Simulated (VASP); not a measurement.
# NiHg (P4/mmm) in VASP: notebook

The runs below take NiHg through single point, with PBE.

Everything below comes from runs of VASP 6.6.1. Logs are shortened: lines on timing, memory, paths and dates and some standing lists are left out, and cuts for length are marked.

## (1) The cell of the first run

The structure is tetragonal, space group P4/mmm (No. 123). Conventional cell: a = 2.964 Å, b = 2.964 Å, c = 3.119 Å, α = 90.00°, β = 90.00°, γ = 90.00°. Around Hg (site symmetry 4/mmm) lie 8 Ni at 2.61 Å and 4 Hg at 2.96 Å. Around Ni (site symmetry 4/mmm) lie 8 Hg at 2.61 Å and 4 Ni at 2.96 Å.

## (2) Single point, PBE, collinear spin, typed start (volume scaled by 0.98)

INCAR

```
PREC = Accurate ; ENCUT = 520
EDIFF = 1E-6 ; ISMEAR = -1
SIGMA = 0.05 ; LREAL = F
LASPH = T ; NELM = 150
ALGO = Normal ; ISIF = 2
LWAVE = F ; LCHARG = F
ISPIN = 2 ; MAGMOM = 0 1
LORBIT = 11 ; LMAXMIX = 4
GGA = PE ; NBANDS = 22
```

KPOINTS

```
Automatic mesh
0
Gamma
  9 9 9
```

POSCAR

```
NiHg
1.0
    2.9639632305      0.0000000000      0.0000000000
    0.0000000000      2.9639632305      0.0000000000
    0.0000000000      0.0000000000      3.1189255395
Hg Ni
1 1
Direct
    0.0000000000      0.0000000000      0.0000000000
    0.5000000000      0.5000000000      0.5000000000
```

Potentials or basis: VASP PAW PBE potentials, release 64 (Hg, Ni).

Command:

```bash
> cat potpaw_PBE.64/Hg/POTCAR potpaw_PBE.64/Ni/POTCAR > POTCAR
> mpirun -np 1 vasp_std > vasp.out
```

OUTCAR:

```text
PREC = Accurate
   ENCUT = 520
   EDIFF = 1E-6
   ISMEAR = -1
   LREAL = F
   LASPH = T
   NELM = 150
   ISIF = 2
   ISPIN = 2
   LORBIT = 11
   GGA = PE

 ion  position               nearest neighbor table
   1  0.000  0.000  0.000-   2 2.61   2 2.61   2 2.61   2 2.61   2 2.61   2 2.61   2 2.61   2 2.61

   2  0.500  0.500  0.500-   1 2.61   1 2.61   1 2.61   1 2.61   1 2.61   1 2.61   1 2.61   1 2.61

  LATTYP: Found a simple tetragonal cell.
 ALAT       =     2.9639632305
 C/A-ratio  =     1.0522821293

  Lattice vectors:

 A1 = (   2.9639632305,   0.0000000000,   0.0000000000)
 A2 = (   0.0000000000,   2.9639632305,   0.0000000000)
 A3 = (   0.0000000000,   0.0000000000,   3.1189255395)

Analysis of symmetry for initial positions (statically):
=====================================================================
 Subroutine PRICEL returns:
 Original cell was already a primitive cell.

 Routine SETGRP: Setting up the symmetry group for a
 simple tetragonal supercell.

 Subroutine GETGRP returns: Found 16 space group operations
 (whereof 16 operations were pure point group operations)
 out of a pool of 16 trial point group operations.

The static configuration has the point symmetry D_4h.

Analysis of symmetry for dynamics (positions and initial velocities):
=====================================================================
 Subroutine PRICEL returns:
 Original cell was already a primitive cell.

 Routine SETGRP: Setting up the symmetry group for a
 simple tetragonal supercell.

 Subroutine GETGRP returns: Found 16 space group operations
 (whereof 16 operations were pure point group operations)
 out of a pool of 16 trial point group operations.

The dynamic configuration has the point symmetry D_4h.

Analysis of structural, dynamic, and magnetic symmetry:
=====================================================================
 Subroutine PRICEL returns:
 Original cell was already a primitive cell.

 Routine SETGRP: Setting up the symmetry group for a
 simple tetragonal supercell.

 Subroutine GETGRP returns: Found 16 space group operations
 (whereof 16 operations were pure point group operations)
 out of a pool of 16 trial point group operations.

The overall configuration has the point symmetry D_4h.

 Subroutine INISYM returns: Found 16 space group operations
 (whereof 16 operations are pure point group operations),
[... 116 lines left out ...]
     AMIX_MAG =   1.60;   BMIX_MAG =  1.00
  volume/ion in A,a.u.               =      13.70        92.45
  Fermi-wavevector in a.u.,A,eV,Ry     =   1.521594  2.875396 31.500874  2.315249
  Thomas-Fermi vector in A             =   2.630288
   LORBIT       =     11    0 simple, 1 ext, 2 COOP (PROOUT), +10 PAW based schemes
   GGA     = PE    functional components
   LHFCALC =     F    Hartree Fock is set to
   AEXX    =    0.0000 exact exchange contribution
   IVDW    =     0    specifies the selected vdW correction
   LEPSILON=     F    determine dielectric tensor
   LRPA    =     F    only Hartree local field effects (RPA)
 spin polarized calculation
  energy-cutoff  :      520.00
  volume of cell :       27.40
 maximum number of plane-waves:       752
 NGX is ok and might be reduce to    24
   NGX = 11   NGY = 11   NGZ = 11

 number of electron      21.9999990 magnetization      -0.0002754

 number of electron      21.9999990 magnetization       0.0021863

 Free energy of the ion-electron system (eV)
  ---------------------------------------------------
  ext. energy  EPLUGINS =         0.00000000
  ---------------------------------------------------
  free energy    TOTEN  =        -4.94352477 eV

  energy without entropy =       -4.93441609  energy(sigma->0) =       -4.93897043

 E-fermi :   7.4418     XC(G=0): -13.0568

 val. band max:        7.4250206035   @ k =   0.4444   0.3333   0.0000
 cond. band min:       7.5135355135   @ k =   0.4444   0.1111   0.2222
 fundamental gap:      0.0885149100
 Fermi energy:         7.4417522834

 spin component 1

 k-point     1 :       0.0000    0.0000    0.0000
  band No.  band energies     occupation
      1      -3.7623      1.00000
      2      -1.8254      1.00000
      3      -1.6906      1.00000
      4       0.2884      1.00000
      5       0.2884      1.00000
      6       0.4676      1.00000
[... 589 lines left out ...]
     21      30.8241      0.00000
     22      32.3148      0.00000

 [... further k-points ...]

 spin component 2

 k-point     1 :       0.0000    0.0000    0.0000
  band No.  band energies     occupation
      1      -3.7622      1.00000
      2      -1.8256      1.00000
      3      -1.6907      1.00000
      4       0.2883      1.00000
      5       0.2883      1.00000
      6       0.4675      1.00000
[... 589 lines left out ...]
     21      30.8244      0.00000
     22      32.3149      0.00000

 [... further k-points ...]

------------------------ aborting loop because EDIFF is reached ----------------------------------------

  FORCE on cell =-STRESS in cart. coord.  units (eV):
  Direction    XX          YY          ZZ          XY          YZ          ZX
  --------------------------------------------------------------------------------------
  -------------------------------------------------------------------------------------
  Total        4.3103793      4.3103793      4.0298455      0.0000000      0.0000000      0.0000000
  in kB      252.0434653    252.0434653    235.6396379      0.0000000      0.0000000      0.0000000
  external PRESSURE =     246.5755228 kB  Pullay stress =       0.0000000 kB

 VOLUME and BASIS-vectors are now :
 -----------------------------------------------------------------------------
  energy-cutoff  :      520.00
  volume of cell :       27.40
      direct lattice vectors                 reciprocal lattice vectors
     2.963963231  0.000000000  0.000000000     0.337386102  0.000000000  0.000000000
     0.000000000  2.963963231  0.000000000     0.000000000  0.337386102  0.000000000
     0.000000000  0.000000000  3.118925540     0.000000000  0.000000000  0.320623236

 POSITION                                       TOTAL-FORCE (eV/Angst)
 -----------------------------------------------------------------------------------
      0.00000      0.00000      0.00000         0.000000      0.000000      0.000000
      1.48198      1.48198      1.55946         0.000000      0.000000      0.000000
 -----------------------------------------------------------------------------------
    total drift:                                0.000000      0.000000     -0.000000

  FREE ENERGIE OF THE ION-ELECTRON SYSTEM (eV)
  ---------------------------------------------------
  free  energy   TOTEN  =        -4.9435247688 eV

  energy  without entropy=       -4.9344160868  energy(sigma->0) =       -4.93897043

 total charge

# of ion       s       p       d       tot
------------------------------------------
    1        0.809   0.636   9.314  10.759
    2        0.391   0.409   8.522   9.322
--------------------------------------------------
tot          1.199   1.046  17.836  20.081

 magnetization (x)

# of ion       s       p       d       tot
------------------------------------------
    1       -0.000  -0.000  -0.000  -0.000
    2        0.000   0.000   0.001   0.001
--------------------------------------------------
tot          0.000  -0.000   0.001   0.001
```

OSZICAR:

```text
N       E                     dE             d eps       ncg     rms          rms(c)
DAV:   1     0.150670332242E+03    0.15067E+03   -0.10738E+04  6984   0.123E+03
DAV:   2     0.511293368946E+00   -0.15016E+03   -0.14044E+03  6822   0.280E+02
DAV:   3    -0.527151049177E+01   -0.57828E+01   -0.56953E+01  7656   0.609E+01
DAV:   4    -0.531490967374E+01   -0.43399E-01   -0.43386E-01  7428   0.489E+00
DAV:   5    -0.531559429760E+01   -0.68462E-03   -0.68461E-03  7856   0.642E-01    0.139E+01
DAV:   6    -0.517061435213E+01    0.14498E+00   -0.16044E+00  7746   0.185E+01    0.723E+00
DAV:   7    -0.509835843345E+01    0.72256E-01   -0.15696E+00  7790   0.218E+01    0.894E+00
DAV:   8    -0.494972237249E+01    0.14864E+00   -0.27113E-01  7674   0.739E+00    0.257E+00
DAV:   9    -0.494356729055E+01    0.61551E-02   -0.14034E-02  9986   0.163E+00    0.683E-01
DAV:  10    -0.494343992348E+01    0.12737E-03   -0.63085E-04  8000   0.231E-01    0.166E-01
DAV:  11    -0.494352549977E+01   -0.85576E-04   -0.10999E-04  9038   0.125E-01    0.556E-02
DAV:  12    -0.494352476881E+01    0.73096E-06   -0.96852E-06  9468   0.307E-02
   1 F= -.49435248E+01 E0= -.49389704E+01  d E =-.910868E-02  mag=     0.0007
```

stdout:

```text
POSCAR found type information on POSCAR HgNi
 POSCAR found :  2 types and       2 ions
 scaLAPACK will be used
 LDA part: xc-table for (Slater+PW92), standard interpolation
 POSCAR, INCAR and KPOINTS ok, starting setup
 FFT: planning ... GRIDC
 FFT: planning ... GRID_SOFT
 FFT: planning ... GRID
 WAVECAR not read
 entering main loop
```

Run time: 28 s. Hardware: 1 thread of Intel Xeon Platinum 8488C (Sapphire Rapids), shared host; peak memory 0.2 GiB.

What came out:

```
Free energy                                           : -4.9435 eV
Pressure                                              : 24.7 GPa
Band gap on the k mesh                                : none (metal or under the smearing width)
Net moment                                            : 0.00 μB per cell
Valence electrons inside the program's atomic spheres : Hg 10.76; Ni 9.32
```

Caveat: so large a pressure means that the cell lies far from this level's equilibrium, or that cutoff or potentials fall short. The run has no spin-orbit coupling, so splittings on Hg are missing.

## (3) Single point, PBE, collinear spin, typed start (volume scaled by 1.04)

INCAR

```
ALGO = Fast
EDIFF = 1E-6
ENCUT = 520
GGA = PE
ISIF = 2
ISMEAR = -1
ISPIN = 2
LASPH = T
LCHARG = F
LMAXMIX = 4
LORBIT = 11
LREAL = F
LWAVE = F
MAGMOM = 0 1
NBANDS = 22
NELM = 150
PREC = Accurate
SIGMA = 0.05
```

KPOINTS

```
k-points
0
Gamma
  9 9 9
```

POSCAR

```
NiHg
1.0
    3.0232581541      0.0000000000      0.0000000000
    0.0000000000      3.0232581541      0.0000000000
    0.0000000000      0.0000000000      3.1813205280
Hg Ni
1 1
Direct
    0.0000000000      0.0000000000      0.0000000000
    0.5000000000      0.5000000000      0.5000000000
```

Potentials or basis: VASP PAW PBE potentials, release 64 (Hg, Ni).

Command:

```bash
> cat potpaw_PBE.64/Hg/POTCAR potpaw_PBE.64/Ni/POTCAR > POTCAR
> mpirun -np 1 vasp_std > vasp.out
```

It took 35 s on 1 thread of Intel Xeon Platinum 8488C (Sapphire Rapids), shared host; peak memory 0.2 GiB.

It converged, with:

```yaml
Free_energy: -5.1329 eV
Pressure: 12.1 GPa
Band_gap_on_the_k_mesh: none (metal or under the smearing width)
Net_moment: 0.00 μB per cell
Valence_electrons_inside_the_program's_atomic_spheres: Hg 10.67; Ni 9.22
```

Stress tensor (GPa, compression positive):
```
12.45  0.00  0.00
 0.00 12.45  0.00
 0.00  0.00 11.34
```

Levels at points of the mesh, in eV from the Fermi level:
Spin up:
```tsv
k point	band 9	band 10	band 11	band 12	band 13	band 14
(0.00, 0.00, 0.00)	-0.73	-0.73	-0.73	5.22	6.88	6.88
```
Spin down:
```
           k point  band 7  band 8  band 9  band 10  band 11  band 12  band 13  band 14  band 15  band 16
(0.00, 0.00, 0.00)   -1.62   -1.47   -0.73    -0.73    -0.72     5.22     6.88     6.88    11.19    13.60
```

The run has no spin-orbit coupling, so splittings on Hg are missing.
